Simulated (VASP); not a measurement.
# CdBr2 (R-3m) in VASP: single point with PBEsol

Aim: the single point of CdBr2 with PBEsol.

Everything below comes from runs of VASP 6.6.1. Logs are shortened: lines on timing, memory, paths and dates and some standing lists are left out, and cuts for length are marked.

## Step 1: The cell of the first run

The structure is trigonal, space group R-3m (No. 166). Conventional cell: a = 3.950 Å, b = 3.950 Å, c = 18.670 Å, α = 90.00°, β = 90.00°, γ = 120.00°. Within 3.6 Å of Cd (site symmetry -3m) lie 6 Br at 2.76 Å. Within 3.6 Å of Br (site symmetry 3m) lie 3 Cd at 2.76 Å.

## Step 2: Single point, PBEsol

The input, INCAR:

```
SYSTEM = CdBr2
ALGO     = Normal         ! electronic algorithm
EDIFF    = 1E-6           ! SCF threshold, eV
ENCUT    = 520            ! plane-wave cutoff, eV
GGA      = PS             ! functional
ISIF     = 2              ! what is computed and relaxed
ISMEAR   = 0              ! smearing method
LASPH    = .TRUE.         ! aspherical terms in the spheres
LCHARG   = .FALSE.        ! write CHGCAR
LREAL    = .FALSE.        ! projectors in reciprocal space
LWAVE    = .FALSE.        ! write WAVECAR
NBANDS   = 20             ! bands
NELM     = 80             ! most SCF steps
PREC     = Accurate       ! precision mode
SIGMA    = 0.05           ! smearing width, eV
```

The input, KPOINTS:

```
k-points
0
G
  6 6 6
  0 0 0
```

The input, POSCAR:

```
CdBr2
1.0
    1.9749999253      1.1402667385      6.2233300000
   -1.9749999253      1.1402667385      6.2233300000
    0.0000000000     -2.2805334771      6.2233300000
Cd Br
1 2
Direct
    0.0000000000      0.0000000000      0.0000000000
    0.2500000000      0.2500000000      0.2500000000
    0.7500000000      0.7500000000      0.7500000000
```

Potentials or basis: VASP PAW PBE potentials, release 64 (Cd, Br).

Started as:

```bash
cat potpaw_PBE.64/Cd/POTCAR potpaw_PBE.64/Br/POTCAR > POTCAR
mpirun -np 1 vasp_std > vasp.out
```

OUTCAR:

```text
SYSTEM = CdBr2
   EDIFF = 1E-6
   ENCUT = 520
   GGA = PS
   ISIF = 2
   ISMEAR = 0
   LASPH = .TRUE.
   LREAL = .FALSE.
   NELM = 80
   PREC = Accurate

 ion  position               nearest neighbor table
   1  0.000  0.000  0.000-   3 2.76   3 2.76   2 2.76   2 2.76   3 2.76   2 2.76
   2  0.250  0.250  0.250-   1 2.76   1 2.76   1 2.76
   3  0.750  0.750  0.750-   1 2.76   1 2.76   1 2.76

  LATTYP: Found a trigonal (rhomboedric) cell.
 ALAT       =     6.6280215169
 COS(alpha) =     0.8224190629

  Lattice vectors:

 A1 = (   1.9749999253,   1.1402667385,   6.2233300000)
 A2 = (  -1.9749999253,   1.1402667385,   6.2233300000)
 A3 = (   0.0000000000,  -2.2805334771,   6.2233300000)

Analysis of symmetry for initial positions (statically):
=====================================================================
 Subroutine PRICEL returns:
 Original cell was already a primitive cell.

 Routine SETGRP: Setting up the symmetry group for a
 trigonal (rhombohedral) supercell.

 Subroutine GETGRP returns: Found 12 space group operations
 (whereof 12 operations were pure point group operations)
 out of a pool of 12 trial point group operations.

The static configuration has the point symmetry D_3d.

Analysis of symmetry for dynamics (positions and initial velocities):
=====================================================================
 Subroutine PRICEL returns:
 Original cell was already a primitive cell.

 Routine SETGRP: Setting up the symmetry group for a
 trigonal (rhombohedral) supercell.

 Subroutine GETGRP returns: Found 12 space group operations
 (whereof 12 operations were pure point group operations)
 out of a pool of 12 trial point group operations.

The dynamic configuration has the point symmetry D_3d.

 Subroutine INISYM returns: Found 12 space group operations
 (whereof 12 operations are pure point group operations),
 and found     1 'primitive' translations

----------------------------------------------------------------------------------------

                                     Primitive cell

  volume of cell :      84.0906

  direct lattice vectors                    reciprocal lattice vectors
     1.974999925  1.140266739  6.223330000     0.253164567  0.146164631  0.053561893
    -1.974999925  1.140266739  6.223330000    -0.253164567  0.146164631  0.053561893
     0.000000000 -2.280533477  6.223330000     0.000000000 -0.292329261  0.053561893

  length of vectors
     6.628021517  6.628021517  6.628021517     0.297195682  0.297195682  0.297195682

  position of ions in fractional coordinates (direct lattice)
     0.000000000  0.000000000  0.000000000
     0.250000000  0.250000000  0.250000000
     0.750000000  0.750000000  0.750000000

  ion indices of the primitive-cell ions
   primitive index   ion index
                 1           1
                 2           2
                 3           3

----------------------------------------------------------------------------------------

 KPOINTS: k-points

Automatic generation of k-mesh.
 Grid dimensions read from file:
 generate k-points for:    6    6    6

 Generating k-lattice:

  Cartesian coordinates                     Fractional coordinates (reciprocal lattice)
     0.042194094  0.024360772  0.008926982     0.166666667  0.000000000 -0.000000000
    -0.042194094  0.024360772  0.008926982     0.000000000  0.166666667 -0.000000000
     0.000000000 -0.048721544  0.008926982     0.000000000  0.000000000  0.166666667

  Length of vectors
     0.049532614  0.049532614  0.049532614

  Shift w.r.t. Gamma in fractional coordinates (k-lattice)
     0.000000000  0.000000000  0.000000000

 Subroutine IBZKPT returns following result:
 ===========================================

 Found     32 irreducible k-points:

 Following reciprocal coordinates:
            Coordinates               Weight
  0.000000  0.000000  0.000000      1.000000
  0.166667 -0.000000 -0.000000      6.000000
  0.333333 -0.000000  0.000000      6.000000
  0.500000  0.000000  0.000000      3.000000
  0.166667  0.166667  0.000000      6.000000
  0.333333  0.166667  0.000000     12.000000
[... 16 lines left out ...]
  0.500000  0.500000  0.166667      6.000000
 -0.333333  0.500000  0.166667     12.000000
 [... further k-points ...]
   k-points           NKPTS =     32   k-points in BZ     NKDIM =     32   number of bands    NBANDS=     20
   number of dos      NEDOS =    301   number of ions     NIONS =      3
   total plane-waves  NPLWV = 125000
   dimension x,y,z NGX =    50 NGY =   50 NGZ =   50
   dimension x,y,z NGXF=   100 NGYF=  100 NGZF=  100
   ions per type =               1   2
   NGX,Y,Z   is equivalent  to a cutoff of  12.54, 12.54, 12.54 a.u.
   NGXF,Y,Z  is equivalent  to a cutoff of  25.08, 25.08, 25.08 a.u.
 SYSTEM =  CdBr2
   PREC   = accura    normal or accurate (medium, high low for compatibility)
   ISTART =      0    job   : 0-new  1-cont  2-samecut
   ICHARG =      2    charge: 1-file 2-atom 10-const
   ISPIN  =      1    spin polarized calculation?
   LNONCOLLINEAR =      F non collinear calculations
   LSORBIT =      F    spin-orbit coupling
   LASPH  =      T    aspherical Exc in radial PAW
   ENCUT  =  520.0 eV  38.22 Ry    6.18 a.u.  12.32 12.32 12.32*2*pi/ulx,y,z
   NELM   =     80;   NELMIN=  2; NELMDL= -5     # of ELM steps
   EDIFF  = 0.1E-05   stopping-criterion for ELM
   LREAL  =      F    real-space projection
   EDIFFG = 0.1E-04   stopping-criterion for IOM
   NSW    =      0    number of steps for IOM
   IBRION =     -1    ionic relax: 0-MD 1-quasi-New 2-CG
   NFREE  =      0    steps in history (QN), initial steepest desc. (CG)
   ISIF   =      2    stress and relaxation
   ISYM   =      2    0-nonsym 1-usesym 2-fastsym
   POTIM  = 0.5000    time-step for ionic-motion
   TEBEG  =    0.0;   TEEND  =   0.0 temperature during run
   PSTRESS=    0.0 pullay stress
   NELECT =      26.0000    total number of electrons
   NUPDOWN=      -1.0000    fix difference up-down
   EMIN   =  10.00;   EMAX   =-10.00  energy-range for DOS
   EFERMI =   0.00;   METHOD = LEGACY
   ISMEAR =     0;   SIGMA  =   0.05  broadening in eV -4-tet -1-fermi 0-gaus
   EFERMI_NEDOS =   21; number of points for ismear=-14 and -15
   IALGO  =     38    algorithm
   IMIX   =      4    mixing-type and parameters
     AMIX     =   0.40;   BMIX     =  1.00
     AMIX_MAG =   1.60;   BMIX_MAG =  1.00
  volume/ion in A,a.u.               =      28.03       189.16
  Fermi-wavevector in a.u.,A,eV,Ry     =   1.107006  2.091938 16.673434  1.225463
  Thomas-Fermi vector in A             =   2.243515
   LORBIT       =      0    0 simple, 1 ext, 2 COOP (PROOUT), +10 PAW based schemes
   GGA     = PS    functional components
   LHFCALC =     F    Hartree Fock is set to
   AEXX    =    0.0000 exact exchange contribution
   IVDW    =     0    specifies the selected vdW correction
   LEPSILON=     F    determine dielectric tensor
   LRPA    =     F    only Hartree local field effects (RPA)
 non-spin polarized calculation
 Gauss-broadening in eV      SIGMA  =   0.05
  energy-cutoff  :      520.00
  volume of cell :       84.09
 maximum number of plane-waves:      2303
 NGX is ok and might be reduce to    50
   NGX = 25   NGY = 25   NGZ = 25

 number of electron      26.0000001 magnetization

 Free energy of the ion-electron system (eV)
  ---------------------------------------------------
  ext. energy  EPLUGINS =         0.00000000
  ---------------------------------------------------
  free energy    TOTEN  =        -7.43876596 eV

  energy without entropy =       -7.43876596  energy(sigma->0) =       -7.43876596

 E-fermi :   0.2677     XC(G=0):  -9.0567

 val. band max:       -0.0098833485   @ k =  -0.1667   0.1667   0.0000
 cond. band min:       2.7148500338   @ k =   0.0000   0.0000   0.0000
 fundamental gap:      2.7247333824
 Fermi energy:         0.2677161780

 k-point     1 :       0.0000    0.0000    0.0000
  band No.  band energies     occupation
      1     -14.0178      2.00000
      2     -13.3491      2.00000
      3      -7.0539      2.00000
      4      -7.0539      2.00000
      5      -6.9219      2.00000
      6      -6.7198      2.00000
[... 12 lines left out ...]
     19      10.6264      0.00000
     20      10.6264      0.00000

 k-point     2 :       0.1667   -0.0000   -0.0000
  band No.  band energies     occupation
      1     -13.8953      2.00000
      2     -13.3423      2.00000
      3      -7.0169      2.00000
      4      -6.9934      2.00000
      5      -6.8569      2.00000
      6      -6.7397      2.00000
[... 12 lines left out ...]
     19      10.4213      0.00000
     20      10.9880      0.00000

 k-point     3 :       0.3333   -0.0000    0.0000
  band No.  band energies     occupation
      1     -13.6225      2.00000
      2     -13.3367      2.00000
      3      -6.9807      2.00000
      4      -6.9217      2.00000
      5      -6.7726      2.00000
      6      -6.6881      2.00000
[... 12 lines left out ...]
     19       9.3702      0.00000
     20      10.5347      0.00000

 k-point     4 :       0.5000    0.0000    0.0000
  band No.  band energies     occupation
      1     -13.4461      2.00000
      2     -13.3623      2.00000
      3      -6.9818      2.00000
      4      -6.9291      2.00000
      5      -6.7725      2.00000
      6      -6.6132      2.00000
[... 12 lines left out ...]
     19       9.8736      0.00000
     20      10.7021      0.00000

 k-point     5 :       0.1667    0.1667    0.0000
  band No.  band energies     occupation
      1     -13.8852      2.00000
      2     -13.3547      2.00000
      3      -7.0165      2.00000
      4      -6.9878      2.00000
      5      -6.8592      2.00000
      6      -6.7393      2.00000
[... 12 lines left out ...]
     19      10.3469      0.00000
     20      10.8988      0.00000

 k-point     6 :       0.3333    0.1667    0.0000
  band No.  band energies     occupation
      1     -13.6816      2.00000
      2     -13.3518      2.00000
      3      -6.9823      2.00000
      4      -6.8941      2.00000
      5      -6.7873      2.00000
      6      -6.7486      2.00000
[... 12 lines left out ...]
     19       9.7812      0.00000
     20      10.3312      0.00000

 k-point     7 :       0.5000    0.1667    0.0000
  band No.  band energies     occupation
      1     -13.4556      2.00000
      2     -13.3536      2.00000
      3      -6.9447      2.00000
      4      -6.8666      2.00000
      5      -6.7642      2.00000
      6      -6.6761      2.00000
[... 12 lines left out ...]
     19       9.7543      0.00000
     20      10.6365      0.00000
[... 277 lines left out ...]
 k-point    20 :       0.5000    0.3333    0.1667
  band No.  band energies     occupation
      1     -13.6249      2.00000
      2     -13.4130      2.00000
      3      -6.9772      2.00000
      4      -6.9103      2.00000
      5      -6.7809      2.00000
      6      -6.7551      2.00000
[... 12 lines left out ...]
     19       9.3322      0.00000
     20      10.6670      0.00000

 k-point    21 :      -0.3333    0.3333    0.1667
  band No.  band energies     occupation
      1     -13.4274      2.00000
      2     -13.3811      2.00000
      3      -6.9396      2.00000
      4      -6.8689      2.00000
      5      -6.7591      2.00000
      6      -6.6807      2.00000
[... 12 lines left out ...]
     19       9.9429      0.00000
     20      10.9698      0.00000

 k-point    22 :      -0.1667    0.3333    0.1667
  band No.  band energies     occupation
      1     -13.4664      2.00000
      2     -13.3426      2.00000
      3      -6.9482      2.00000
      4      -6.8644      2.00000
      5      -6.7397      2.00000
      6      -6.6751      2.00000
[... 12 lines left out ...]
     19       9.8566      0.00000
     20      10.7684      0.00000

 k-point    23 :       0.5000    0.5000    0.1667
  band No.  band energies     occupation
      1     -13.5397      2.00000
      2     -13.4231      2.00000
      3      -6.9766      2.00000
      4      -6.9184      2.00000
      5      -6.7565      2.00000
      6      -6.7086      2.00000
[... 12 lines left out ...]
     19       9.6449      0.00000
     20      10.9049      0.00000

 k-point    24 :      -0.3333    0.5000    0.1667
  band No.  band energies     occupation
      1     -13.4150      2.00000
      2     -13.3931      2.00000
      3      -6.9391      2.00000
      4      -6.8689      2.00000
      5      -6.7422      2.00000
      6      -6.6845      2.00000
[... 12 lines left out ...]
     19      10.0950      0.00000
     20      11.3676      0.00000

 [... further k-points ...]

------------------------ aborting loop because EDIFF is reached ----------------------------------------

  FORCE on cell =-STRESS in cart. coord.  units (eV):
  Direction    XX          YY          ZZ          XY          YZ          ZX
  --------------------------------------------------------------------------------------
  -------------------------------------------------------------------------------------
  Total        0.4683471      0.4683471      0.4838704      0.0000000     -0.0000000      0.0000000
  in kB        8.9234085      8.9234085      9.2191735      0.0000000     -0.0000000      0.0000000
  external PRESSURE =       9.0219968 kB  Pullay stress =       0.0000000 kB

 VOLUME and BASIS-vectors are now :
 -----------------------------------------------------------------------------
  energy-cutoff  :      520.00
  volume of cell :       84.09
      direct lattice vectors                 reciprocal lattice vectors
     1.974999925  1.140266739  6.223330000     0.253164567  0.146164631  0.053561893
    -1.974999925  1.140266739  6.223330000    -0.253164567  0.146164631  0.053561893
     0.000000000 -2.280533477  6.223330000     0.000000000 -0.292329261  0.053561893

 POSITION                                       TOTAL-FORCE (eV/Angst)
 -----------------------------------------------------------------------------------
      0.00000      0.00000      0.00000         0.000000      0.000000      0.000000
      0.00000     -0.00000      4.66750         0.000000      0.000000     -0.029684
      0.00000     -0.00000     14.00249         0.000000     -0.000000      0.029684
 -----------------------------------------------------------------------------------
    total drift:                               -0.000000     -0.000000     -0.000000

  FREE ENERGIE OF THE ION-ELECTRON SYSTEM (eV)
  ---------------------------------------------------
  free  energy   TOTEN  =        -7.4387659600 eV

  energy  without entropy=       -7.4387659600  energy(sigma->0) =       -7.43876596
```

Run time: 3.3 min. Hardware: 1 thread of Intel Xeon 8259CL, shared host; peak memory 0.36 GiB.

What came out:

```yaml
Free_energy: -7.4388 eV
Pressure: 0.9 GPa
Largest_force: 0.030 eV/Å
Band_gap_on_the_k_mesh: 2.72 eV (least direct gap 2.92 eV)
```

Forces in eV/Å, atoms in the order of the input:
```
Cd   0.000  0.000  0.000
Br   0.000  0.000 -0.030
Br   0.000  0.000  0.030
```

Levels at points of the mesh, in eV from the valence-band top:
```csv
k point,band 9,band 10,band 11,band 12,band 13,band 14,band 15,band 16,band 17,band 18
"(0.00, 0.00, 0.00)",-0.50,-0.50,-0.22,-0.19,-0.19,2.72,5.14,7.88,7.88,10.09
"(0.50, 0.00, 0.00)",-2.94,-1.80,-1.45,-0.88,-0.42,4.05,6.29,8.03,8.57,8.97
"(0.50, 0.50, 0.00)",-3.25,-1.66,-1.38,-0.11,-0.04,3.32,5.48,7.48,8.23,8.61
"(0.50, 0.50, 0.50)",-1.60,-0.65,-0.65,-0.05,-0.05,4.10,5.19,8.14,8.14,9.65
```

Caveat: the PAW data sets were made with another functional, which shifts forces and pressure a little.
